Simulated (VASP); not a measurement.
# LuVO4 (I4_1/amd) in VASP: single point with LDA

Aim: the single point of LuVO4 with LDA.

All numbers are computed with VASP 6.6.1; they aren't measurements. Logs are shortened: lines on timing, memory, paths and dates and some standing lists are left out, and cuts for length are marked.

## 1. The cell of the first run

It takes space group I4_1/amd (No. 141, tetragonal). Conventional cell: a = 7.023 Å, b = 7.023 Å, c = 6.231 Å, α = 90.00°, β = 90.00°, γ = 90.00°. Lu (site symmetry -4m2) has 8 O at 2.26 to 2.43 Å and 2 V at 3.12 Å within 3.2 Å. Within 2.2 Å of V (site symmetry -4m2) lie 4 O at 1.69 Å. Within 2.3 Å of O (site symmetry m) lie 1 V at 1.69 Å and 1 Lu at 2.26 Å.

## 2. Single point, LDA

The input, INCAR:

```
PREC = Accurate ; ENCUT = 520
EDIFF = 1E-7 ; ISMEAR = 0
SIGMA = 0.01 ; LREAL = F
LASPH = T ; NELM = 100
ALGO = Normal ; ISIF = 2
LWAVE = F ; LCHARG = F
GGA = CA ; NBANDS = 74
LUSENCCL = F
```

The input, KPOINTS:

```
Automatic mesh
0
Gamma
  4 4 4
```

The input, POSCAR:

```
LuVO4
1.0
   -3.5115000000      3.5115000000      3.1152500000
    3.5115000000     -3.5115000000      3.1152500000
    3.5115000000      3.5115000000     -3.1152500000
Lu V O
2 2 8
Direct
    0.7500000000      0.2500000000      0.5000000000
    0.0000000000      0.0000000000      0.0000000000
    0.5000000000      0.5000000000      0.0000000000
    0.2500000000      0.7500000000      0.5000000000
    0.5151000000      0.3289000000      0.1862000000
    0.0789000000      0.3927000000      0.3138000000
    0.1427000000      0.3289000000      0.8138000000
    0.0789000000      0.7651000000      0.6862000000
    0.2349000000      0.9211000000      0.3138000000
    0.6711000000      0.4849000000      0.8138000000
    0.6073000000      0.9211000000      0.6862000000
    0.6711000000      0.8573000000      0.1862000000
```

Potentials or basis: VASP PAW PBE potentials, release 64 (Lu, V_sv, O).

Launch:

```bash
$ cat potpaw_PBE.64/Lu/POTCAR potpaw_PBE.64/V_sv/POTCAR potpaw_PBE.64/O/POTCAR > POTCAR
$ mpirun -np 1 vasp_std > vasp.out
```

OUTCAR:

```text
PREC = Accurate
   ENCUT = 520
   EDIFF = 1E-7
   ISMEAR = 0
   LREAL = F
   LASPH = T
   NELM = 100
   ISIF = 2
   GGA = CA

 ion  position               nearest neighbor table
   1  0.750  0.250  0.500-   5 2.26   7 2.26  10 2.26  12 2.26   6 2.43  11 2.43   8 2.43   9 2.43
                             4 3.12   4 3.12
   2  0.000  0.000  0.000-   6 2.26   8 2.26   9 2.26  11 2.26   7 2.43   5 2.43  12 2.43  10 2.43
                             3 3.12   3 3.12
   3  0.500  0.500  0.000-   5 1.69  10 1.69   7 1.69  12 1.69   2 3.12   2 3.12
   4  0.250  0.750  0.500-   8 1.69   9 1.69   6 1.69  11 1.69   1 3.12   1 3.12
   5  0.515  0.329  0.186-   3 1.69   1 2.26   2 2.43
   6  0.079  0.393  0.314-   4 1.69   2 2.26   1 2.43
   7  0.143  0.329  0.814-   3 1.69   1 2.26   2 2.43
   8  0.079  0.765  0.686-   4 1.69   2 2.26   1 2.43
   9  0.235  0.921  0.314-   4 1.69   2 2.26   1 2.43
  10  0.671  0.485  0.814-   3 1.69   1 2.26   2 2.43
  11  0.607  0.921  0.686-   4 1.69   2 2.26   1 2.43
  12  0.671  0.857  0.186-   3 1.69   1 2.26   2 2.43

  LATTYP: Found a body centered tetragonal cell.
 ALAT       =     7.0230000000
 C/A-ratio  =     0.8871564858

  Lattice vectors:

 A1 = (  -3.5115000000,   3.5115000000,   3.1152500000)
 A2 = (   3.5115000000,  -3.5115000000,   3.1152500000)
 A3 = (   3.5115000000,   3.5115000000,  -3.1152500000)

Analysis of symmetry for initial positions (statically):
=====================================================================
 Subroutine PRICEL returns:
 Original cell was already a primitive cell.

 Routine SETGRP: Setting up the symmetry group for a
 body centered tetragonal supercell.

 Subroutine GETGRP returns: Found 16 space group operations
 (whereof  8 operations were pure point group operations)
 out of a pool of 16 trial point group operations.

The static configuration has the point symmetry D_2d.
 The point group associated with its full space group is D_4h.

Analysis of symmetry for dynamics (positions and initial velocities):
=====================================================================
 Subroutine PRICEL returns:
 Original cell was already a primitive cell.

 Routine SETGRP: Setting up the symmetry group for a
 body centered tetragonal supercell.

 Subroutine GETGRP returns: Found 16 space group operations
 (whereof  8 operations were pure point group operations)
 out of a pool of 16 trial point group operations.

The dynamic configuration has the point symmetry D_2d.
 The point group associated with its full space group is D_4h.

 Subroutine INISYM returns: Found 16 space group operations
 (whereof  8 operations are pure point group operations),
 and found     1 'primitive' translations

----------------------------------------------------------------------------------------

                                     Primitive cell

  volume of cell :     153.6520

  direct lattice vectors                    reciprocal lattice vectors
    -3.511500000  3.511500000  3.115250000     0.000000000  0.142389292  0.160500762
     3.511500000 -3.511500000  3.115250000     0.142389292  0.000000000  0.160500762
     3.511500000  3.511500000 -3.115250000     0.142389292  0.142389292  0.000000000

  length of vectors
     5.862256141  5.862256141  5.862256141     0.214558163  0.214558163  0.201368868

  position of ions in fractional coordinates (direct lattice)
     0.750000000  0.250000000  0.500000000
     0.000000000  0.000000000  0.000000000
     0.500000000  0.500000000  0.000000000
     0.250000000  0.750000000  0.500000000
     0.515100000  0.328900000  0.186200000
     0.078900000  0.392700000  0.313800000
     0.142700000  0.328900000  0.813800000
     0.078900000  0.765100000  0.686200000
     0.234900000  0.921100000  0.313800000
     0.671100000  0.484900000  0.813800000
     0.607300000  0.921100000  0.686200000
     0.671100000  0.857300000  0.186200000

  ion indices of the primitive-cell ions
   primitive index   ion index
                 1           1
                 2           2
                 3           3
                 4           4
                 5           5
                 6           6
                 7           7
                 8           8
                 9           9
                10          10
                11          11
                12          12

----------------------------------------------------------------------------------------

 KPOINTS: Automatic mesh

Automatic generation of k-mesh.
 Grid dimensions read from file:
 generate k-points for:    4    4    4

 Generating k-lattice:

  Cartesian coordinates                     Fractional coordinates (reciprocal lattice)
     0.000000000  0.035597323  0.040125191     0.250000000  0.000000000  0.000000000
     0.035597323  0.000000000  0.040125191     0.000000000  0.250000000  0.000000000
     0.035597323  0.035597323  0.000000000     0.000000000  0.000000000  0.250000000

  Length of vectors
     0.053639541  0.053639541  0.050342217

  Shift w.r.t. Gamma in fractional coordinates (k-lattice)
     0.000000000  0.000000000  0.000000000

 Subroutine IBZKPT returns following result:
 ===========================================

 Found     13 irreducible k-points:

 Following reciprocal coordinates:
            Coordinates               Weight
  0.000000  0.000000  0.000000      1.000000
  0.250000  0.000000  0.000000      8.000000
  0.500000  0.000000  0.000000      4.000000
  0.250000  0.250000  0.000000      8.000000
  0.500000  0.250000  0.000000     16.000000
 -0.250000  0.250000  0.000000      4.000000
  0.500000  0.500000  0.000000      2.000000
  0.250000  0.250000  0.250000      2.000000
 -0.250000  0.250000  0.250000      4.000000
  0.500000  0.500000  0.250000      4.000000
 -0.250000  0.500000  0.250000      8.000000
 -0.250000 -0.250000  0.250000      2.000000
  0.500000  0.500000  0.500000      1.000000
   k-points           NKPTS =     13   k-points in BZ     NKDIM =     13   number of bands    NBANDS=     74
   number of dos      NEDOS =    301   number of ions     NIONS =     12
   total plane-waves  NPLWV = 110592
   dimension x,y,z NGX =    48 NGY =   48 NGZ =   48
   dimension x,y,z NGXF=    96 NGYF=   96 NGZF=   96
   ions per type =               2   2   8
   NGX,Y,Z   is equivalent  to a cutoff of  13.61, 13.61, 13.61 a.u.
   NGXF,Y,Z  is equivalent  to a cutoff of  27.22, 27.22, 27.22 a.u.
 SYSTEM =  unknown system
   PREC   = accura    normal or accurate (medium, high low for compatibility)
   ISTART =      0    job   : 0-new  1-cont  2-samecut
   ICHARG =      2    charge: 1-file 2-atom 10-const
   ISPIN  =      1    spin polarized calculation?
   LNONCOLLINEAR =      F non collinear calculations
   LSORBIT =      F    spin-orbit coupling
   LASPH  =      T    aspherical Exc in radial PAW
   ENCUT  =  520.0 eV  38.22 Ry    6.18 a.u.  10.90 10.90 10.90*2*pi/ulx,y,z
   NELM   =    100;   NELMIN=  2; NELMDL= -5     # of ELM steps
   EDIFF  = 0.1E-06   stopping-criterion for ELM
   LREAL  =      F    real-space projection
   EDIFFG = 0.1E-05   stopping-criterion for IOM
   NSW    =      0    number of steps for IOM
   IBRION =     -1    ionic relax: 0-MD 1-quasi-New 2-CG
   NFREE  =      0    steps in history (QN), initial steepest desc. (CG)
   ISIF   =      2    stress and relaxation
   ISYM   =      2    0-nonsym 1-usesym 2-fastsym
   POTIM  = 0.5000    time-step for ionic-motion
   TEBEG  =    0.0;   TEEND  =   0.0 temperature during run
   PSTRESS=    0.0 pullay stress
   NELECT =     124.0000    total number of electrons
   NUPDOWN=      -1.0000    fix difference up-down
   EMIN   =  10.00;   EMAX   =-10.00  energy-range for DOS
   EFERMI =   0.00;   METHOD = LEGACY
   ISMEAR =     0;   SIGMA  =   0.01  broadening in eV -4-tet -1-fermi 0-gaus
   EFERMI_NEDOS =   21; number of points for ismear=-14 and -15
   IALGO  =     38    algorithm
   IMIX   =      4    mixing-type and parameters
     AMIX     =   0.40;   BMIX     =  1.00
     AMIX_MAG =   1.60;   BMIX_MAG =  1.00
  volume/ion in A,a.u.               =      12.80        86.41
  Fermi-wavevector in a.u.,A,eV,Ry     =   1.524179  2.880281 31.607989  2.323122
  Thomas-Fermi vector in A             =   2.632521
   LORBIT       =      0    0 simple, 1 ext, 2 COOP (PROOUT), +10 PAW based schemes
   GGA     = CA    functional components
   LHFCALC =     F    Hartree Fock is set to
   AEXX    =    0.0000 exact exchange contribution
   IVDW    =     0    specifies the selected vdW correction
   LEPSILON=     F    determine dielectric tensor
   LRPA    =     F    only Hartree local field effects (RPA)
 non-spin polarized calculation
 Gauss-broadening in eV      SIGMA  =   0.01
  energy-cutoff  :      520.00
  volume of cell :      153.65
 maximum number of plane-waves:      4160
 NGX is ok and might be reduce to    48
   NGX = 21   NGY = 21   NGZ = 21

 number of electron     124.0000013 magnetization

 Free energy of the ion-electron system (eV)
  ---------------------------------------------------
  ext. energy  EPLUGINS =         0.00000000
  ---------------------------------------------------
  free energy    TOTEN  =      -112.39465777 eV

  energy without entropy =     -112.39465777  energy(sigma->0) =     -112.39465777

 E-fermi :   0.9713     XC(G=0): -11.3000

 val. band max:        0.7755021537   @ k =   0.0000   0.0000   0.0000
 cond. band min:       3.7215885528   @ k =   0.0000   0.0000   0.0000
 fundamental gap:      2.9460863992
 Fermi energy:         0.9712537551

 k-point     1 :       0.0000    0.0000    0.0000
  band No.  band energies     occupation
      1     -61.9615      2.00000
      2     -61.9607      2.00000
      3     -52.1358      2.00000
      4     -52.1296      2.00000
      5     -36.5458      2.00000
      6     -36.5455      2.00000
[... 66 lines left out ...]
     73       6.8811      0.00000
     74       8.3844      0.00000
[... 922 lines left out ...]
     73       8.2312      0.00000
     74       8.2695      0.00000

------------------------ aborting loop because EDIFF is reached ----------------------------------------

  FORCE on cell =-STRESS in cart. coord.  units (eV):
  Direction    XX          YY          ZZ          XY          YZ          ZX
  --------------------------------------------------------------------------------------
  -------------------------------------------------------------------------------------
  Total       -2.5341386     -2.5341386     -3.1036190      0.0000000      0.0000000      0.0000000
  in kB      -26.4242520    -26.4242520    -32.3624012      0.0000000      0.0000000      0.0000000
  external PRESSURE =     -28.4036351 kB  Pullay stress =       0.0000000 kB

 VOLUME and BASIS-vectors are now :
 -----------------------------------------------------------------------------
  energy-cutoff  :      520.00
  volume of cell :      153.65
      direct lattice vectors                 reciprocal lattice vectors
    -3.511500000  3.511500000  3.115250000     0.000000000  0.142389292  0.160500762
     3.511500000 -3.511500000  3.115250000     0.142389292  0.000000000  0.160500762
     3.511500000  3.511500000 -3.115250000     0.142389292  0.142389292  0.000000000

 POSITION                                       TOTAL-FORCE (eV/Angst)
 -----------------------------------------------------------------------------------
      0.00000      3.51150      1.55763         0.000000      0.000000     -0.000000
      0.00000      0.00000      0.00000         0.000000     -0.000000     -0.000000
      0.00000      0.00000      3.11525         0.000000     -0.000000     -0.000000
      3.51150      0.00000      1.55763         0.000000      0.000000     -0.000000
     -0.00000      1.30768      2.04921         0.000000      0.764808     -0.790329
      2.20382      0.00000      0.49159        -0.764808     -0.000000     -0.790329
      3.51150      2.20382     -1.06604        -0.000000     -0.764808     -0.790329
      4.81918      0.00000      0.49159         0.764808     -0.000000     -0.790329
      3.51150     -1.30768      2.62366         0.000000     -0.764808      0.790329
      2.20382      3.51150      1.06604        -0.764808      0.000000      0.790329
      3.51150      1.30768      2.62366         0.000000      0.764808      0.790329
      1.30768      0.00000      4.18129         0.764808      0.000000      0.790329
 -----------------------------------------------------------------------------------
    total drift:                                0.000000     -0.000000      0.000000

  FREE ENERGIE OF THE ION-ELECTRON SYSTEM (eV)
  ---------------------------------------------------
  free  energy   TOTEN  =      -112.3946577724 eV

  energy  without entropy=     -112.3946577724  energy(sigma->0) =     -112.39465777
```

It took 2.5 min on 1 × NVIDIA H100 80GB with 1 thread of AMD EPYC 7R13 (Zen 3), shared host; peak memory 1.4 GiB.

What came out:

| Property | Result |
| --- | --- |
| Free energy | -112.3947 eV |
| Pressure | -2.8 GPa |
| Largest force | 1.100 eV/Å |
| Band gap on the k mesh | 2.95 eV |

Forces on the atoms (eV/Å):
```
Lu   0.000  0.000  0.000
Lu   0.000  0.000  0.000
V    0.000  0.000  0.000
V    0.000  0.000  0.000
O    0.000  0.765 -0.790
O   -0.765  0.000 -0.790
O    0.000 -0.765 -0.790
O    0.765  0.000 -0.790
O    0.000 -0.765  0.790
O   -0.765  0.000  0.790
O    0.000  0.765  0.790
O    0.765  0.000  0.790
```

Stress tensor (GPa, compression positive):
```
-2.64  0.00  0.00
 0.00 -2.64  0.00
 0.00  0.00 -3.24
```

Caveat: the PAW data sets were made with another functional, which shifts forces and pressure a little; spin-orbit coupling is left out, which moves the levels of the heavy elements. A k mesh can miss the band edges.
